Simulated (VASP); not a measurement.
# LiMnTe2 (P3m1) in VASP: notebook, part 2 of 2

VASP 6.6.1. Earlier steps stand in the parts before.

## 3. Single point, PBE+U, collinear spin, antiferromagnetic start

The input, INCAR:

```
SYSTEM = LiMnTe2
PREC = Accurate
ENCUT = 520
EDIFF = 1E-6
ISMEAR = -1
SIGMA = 0.05
LREAL = .False.
LASPH = .True.
NELM = 150
ALGO = Normal
ISIF = 2
LWAVE = .False.
LCHARG = .False.
ISPIN = 2
MAGMOM = 0.01 -0.01 4.73 -4.73 0.17 -0.17 -0.09 0.09
LORBIT = 11
LMAXMIX = 4
LDAU = .True.
LDAUTYPE = 2
LDAUL = -1 2 -1
LDAUU = 0 4 0
LDAUJ = 0 0 0
LDAUPRINT = 1
GGA = PE
NBANDS = 42
```

The input, KPOINTS:

```
regular mesh
0
Gamma
  10 10 3
  0 0 0
```

The input, POSCAR:

```
LiMnTe2
1.0
    4.2406759370      0.0000000000      0.0000000000
   -2.1203379690      3.6725330910      0.0000000000
    0.0000000000      0.0000000000     14.4269860000
Li Mn Te
2 2 4
Direct
    0.0000000000      0.0000000000      0.3984855000
    0.0000000000      0.0000000000      0.8984855000
    0.3333333330      0.6666666670      0.1743850000
    0.3333333330      0.6666666670      0.6743850000
    0.3333333330      0.6666666670      0.4986510000
    0.3333333330      0.6666666670      0.9986510000
    0.6666666670      0.3333333330      0.2548285000
    0.6666666670      0.3333333330      0.7548285000
```

Potentials or basis: VASP PAW PBE potentials, release 64 (Li_sv, Mn_pv, Te).

Started as:

```
cat potpaw_PBE.64/Li_sv/POTCAR potpaw_PBE.64/Mn_pv/POTCAR potpaw_PBE.64/Te/POTCAR > POTCAR
mpirun -np 1 vasp_std > vasp.out
```

OUTCAR:

```text
SYSTEM = LiMnTe2
   PREC = Accurate
   ENCUT = 520
   EDIFF = 1E-6
   ISMEAR = -1
   LREAL = .False.
   LASPH = .True.
   NELM = 150
   ISIF = 2
   ISPIN = 2
   LORBIT = 11
   GGA = PE

 ion  position               nearest neighbor table
   1  0.000  0.000  0.398-   5 2.84   5 2.84   5 2.84
   2  0.000  0.000  0.898-   6 2.84   6 2.84   6 2.84
   3  0.333  0.667  0.174-   6 2.54   7 2.71   7 2.71   7 2.71
   4  0.333  0.667  0.674-   5 2.54   8 2.71   8 2.71   8 2.71
   5  0.333  0.667  0.499-   4 2.54   1 2.84   1 2.84   1 2.84
   6  0.333  0.667  0.999-   3 2.54   2 2.84   2 2.84   2 2.84
   7  0.667  0.333  0.255-   3 2.71   3 2.71   3 2.71
   8  0.667  0.333  0.755-   4 2.71   4 2.71   4 2.71
[... 7 lines left out ...]
 A1 = (   4.2406759370,   0.0000000000,   0.0000000000)
 A2 = (  -2.1203379690,   3.6725330910,   0.0000000000)
 A3 = (   0.0000000000,   0.0000000000,  14.4269860000)

Analysis of symmetry for initial positions (statically):
=====================================================================
 Subroutine PRICEL returns following result:

  LATTYP: Found a hexagonal cell.
 ALAT       =     4.2406759370
 C/A-ratio  =     1.7010243431
[... 12 lines left out ...]
 Subroutine GETGRP returns: Found  6 space group operations
 (whereof  6 operations were pure point group operations)
 out of a pool of 24 trial point group operations.

The static configuration has the point symmetry C_3v.

Analysis of symmetry for dynamics (positions and initial velocities):
=====================================================================
 Subroutine PRICEL returns following result:

  LATTYP: Found a hexagonal cell.
 ALAT       =     4.2406759370
 C/A-ratio  =     1.7010243431
[... 12 lines left out ...]
 Subroutine GETGRP returns: Found  6 space group operations
 (whereof  6 operations were pure point group operations)
 out of a pool of 24 trial point group operations.

The dynamic configuration has the point symmetry C_3v.

Analysis of structural, dynamic, and magnetic symmetry:
[... 256 lines left out ...]
      1     -46.9471      1.00000
      2     -46.9471      1.00000
      3     -46.8866      1.00000
      4     -42.3439      1.00000
      5     -42.3424      1.00000
      6     -42.2419      1.00000
[... 2057 lines left out ...]
     39       8.8481      0.00000
     40       9.1757      0.00000

 [... further k-points ...]

 [bands above 40 left out]

------------------------ aborting loop because EDIFF is reached ----------------------------------------

  FORCE on cell =-STRESS in cart. coord.  units (eV):
  Direction    XX          YY          ZZ          XY          YZ          ZX
  --------------------------------------------------------------------------------------
  -------------------------------------------------------------------------------------
  Total        1.6749796      1.6749796      7.6169846     -0.0000000     -0.0000000      0.0000000
  in kB       11.9438322     11.9438322     54.3146828     -0.0000000     -0.0000000      0.0000000
  external PRESSURE =      26.0674491 kB  Pullay stress =       0.0000000 kB

 VOLUME and BASIS-vectors are now :
 -----------------------------------------------------------------------------
  energy-cutoff  :      520.00
  volume of cell :      224.69
      direct lattice vectors                 reciprocal lattice vectors
     4.240675937  0.000000000  0.000000000     0.235811464  0.136145812  0.000000000
    -2.120337969  3.672533091  0.000000000     0.000000000  0.272291624  0.000000000
     0.000000000  0.000000000 14.426986000     0.000000000  0.000000000  0.069314547

 POSITION                                       TOTAL-FORCE (eV/Angst)
 -----------------------------------------------------------------------------------
      0.00000      0.00000      5.74894        -0.000000      0.000000     -0.088769
      0.00000      0.00000     12.96244         0.000000      0.000000     -0.088769
     -0.00000      2.44836      2.51585         0.000000      0.000000      0.509510
     -0.00000      2.44836      9.72934         0.000000      0.000000      0.509510
     -0.00000      2.44836      7.19403        -0.000000     -0.000000     -0.954099
     -0.00000      2.44836     14.40752        -0.000000     -0.000000     -0.954099
      2.12034      1.22418      3.67641         0.000000      0.000000      0.533358
      2.12034      1.22418     10.88990         0.000000      0.000000      0.533358
 -----------------------------------------------------------------------------------
    total drift:                                0.000002     -0.000000      0.003987

  FREE ENERGIE OF THE ION-ELECTRON SYSTEM (eV)
  ---------------------------------------------------
  free  energy   TOTEN  =       -33.6531553430 eV

  energy  without entropy=      -33.6028999957  energy(sigma->0) =      -33.62802767

 total charge

# of ion       s       p       d       tot
------------------------------------------
    1        2.012   0.039   0.000   2.050
    2        2.012   0.039   0.000   2.050
    3        0.298   6.222   4.870  11.390
    4        0.298   6.222   4.870  11.390
    5        1.369   2.026   0.014   3.410
    6        1.369   2.026   0.014   3.410
    7        1.353   2.101   0.021   3.474
    8        1.353   2.101   0.021   3.474
--------------------------------------------------
tot         10.063  20.776   9.810  40.649

 magnetization (x)

# of ion       s       p       d       tot
------------------------------------------
    1       -0.001   0.002   0.000   0.001
    2        0.001  -0.002   0.000  -0.001
    3        0.051   0.055   4.329   4.435
    4       -0.051  -0.055  -4.329  -4.435
    5        0.005   0.201  -0.004   0.202
    6       -0.005  -0.201   0.004  -0.202
    7        0.002  -0.101   0.008  -0.091
    8       -0.002   0.101  -0.008   0.091
--------------------------------------------------
tot          0.000   0.000   0.000   0.000
```

stdout:

```text
POSCAR found type information on POSCAR LiMnTe
 POSCAR found :  3 types and       8 ions
 scaLAPACK will be used
 LDA part: xc-table for (Slater+PW92), standard interpolation
 POSCAR, INCAR and KPOINTS ok, starting setup
 FFT: planning ... GRIDC
 FFT: planning ... GRID_SOFT
 FFT: planning ... GRID
 WAVECAR not read
 entering main loop
```

Wall time 14 min (1 thread of Intel Xeon Platinum 8488C (Sapphire Rapids), shared host); peak memory 0.72 GiB.

What came out:

```
Free energy                                           : -33.6532 eV
Largest force                                         : 0.954 eV/Å
Band gap on the k mesh                                : zero (filled and empty bands overlap)
Net moment                                            : 0.00 μB per cell
Site moments                                          : Li +0.00, -0.00; Mn +4.43, -4.43; Te +0.20, -0.20, -0.09, +0.09 μB
Valence electrons inside the program's atomic spheres : Li 2.05; Mn 11.39; Te 3.41, 3.47
```

Forces on the atoms (eV/Å):
```
Li   0.000  0.000 -0.089
Li   0.000  0.000 -0.089
Mn   0.000  0.000  0.510
Mn   0.000  0.000  0.510
Te   0.000  0.000 -0.954
Te   0.000  0.000 -0.954
Te   0.000  0.000  0.533
Te   0.000  0.000  0.533
```

Eigenvalues of the final occupation matrices:
```tsv
site	spin	trace	eigenvalues
site 3 d	1	4.61	0.92 0.92 0.92 0.93 0.93
site 3 d	2	0.27	0.02 0.02 0.07 0.07 0.09
site 4 d	1	0.27	0.02 0.02 0.07 0.07 0.09
site 4 d	2	4.61	0.92 0.92 0.92 0.93 0.93
```

Caveat: the cutoff is under 1.25 times the usual one of these potentials, so pressure, stress and relaxed cells hold a basis-set (Pulay) error; spin-orbit coupling is left out, which moves the levels of the heavy elements; the U is typed as a test and isn't derived for this compound.
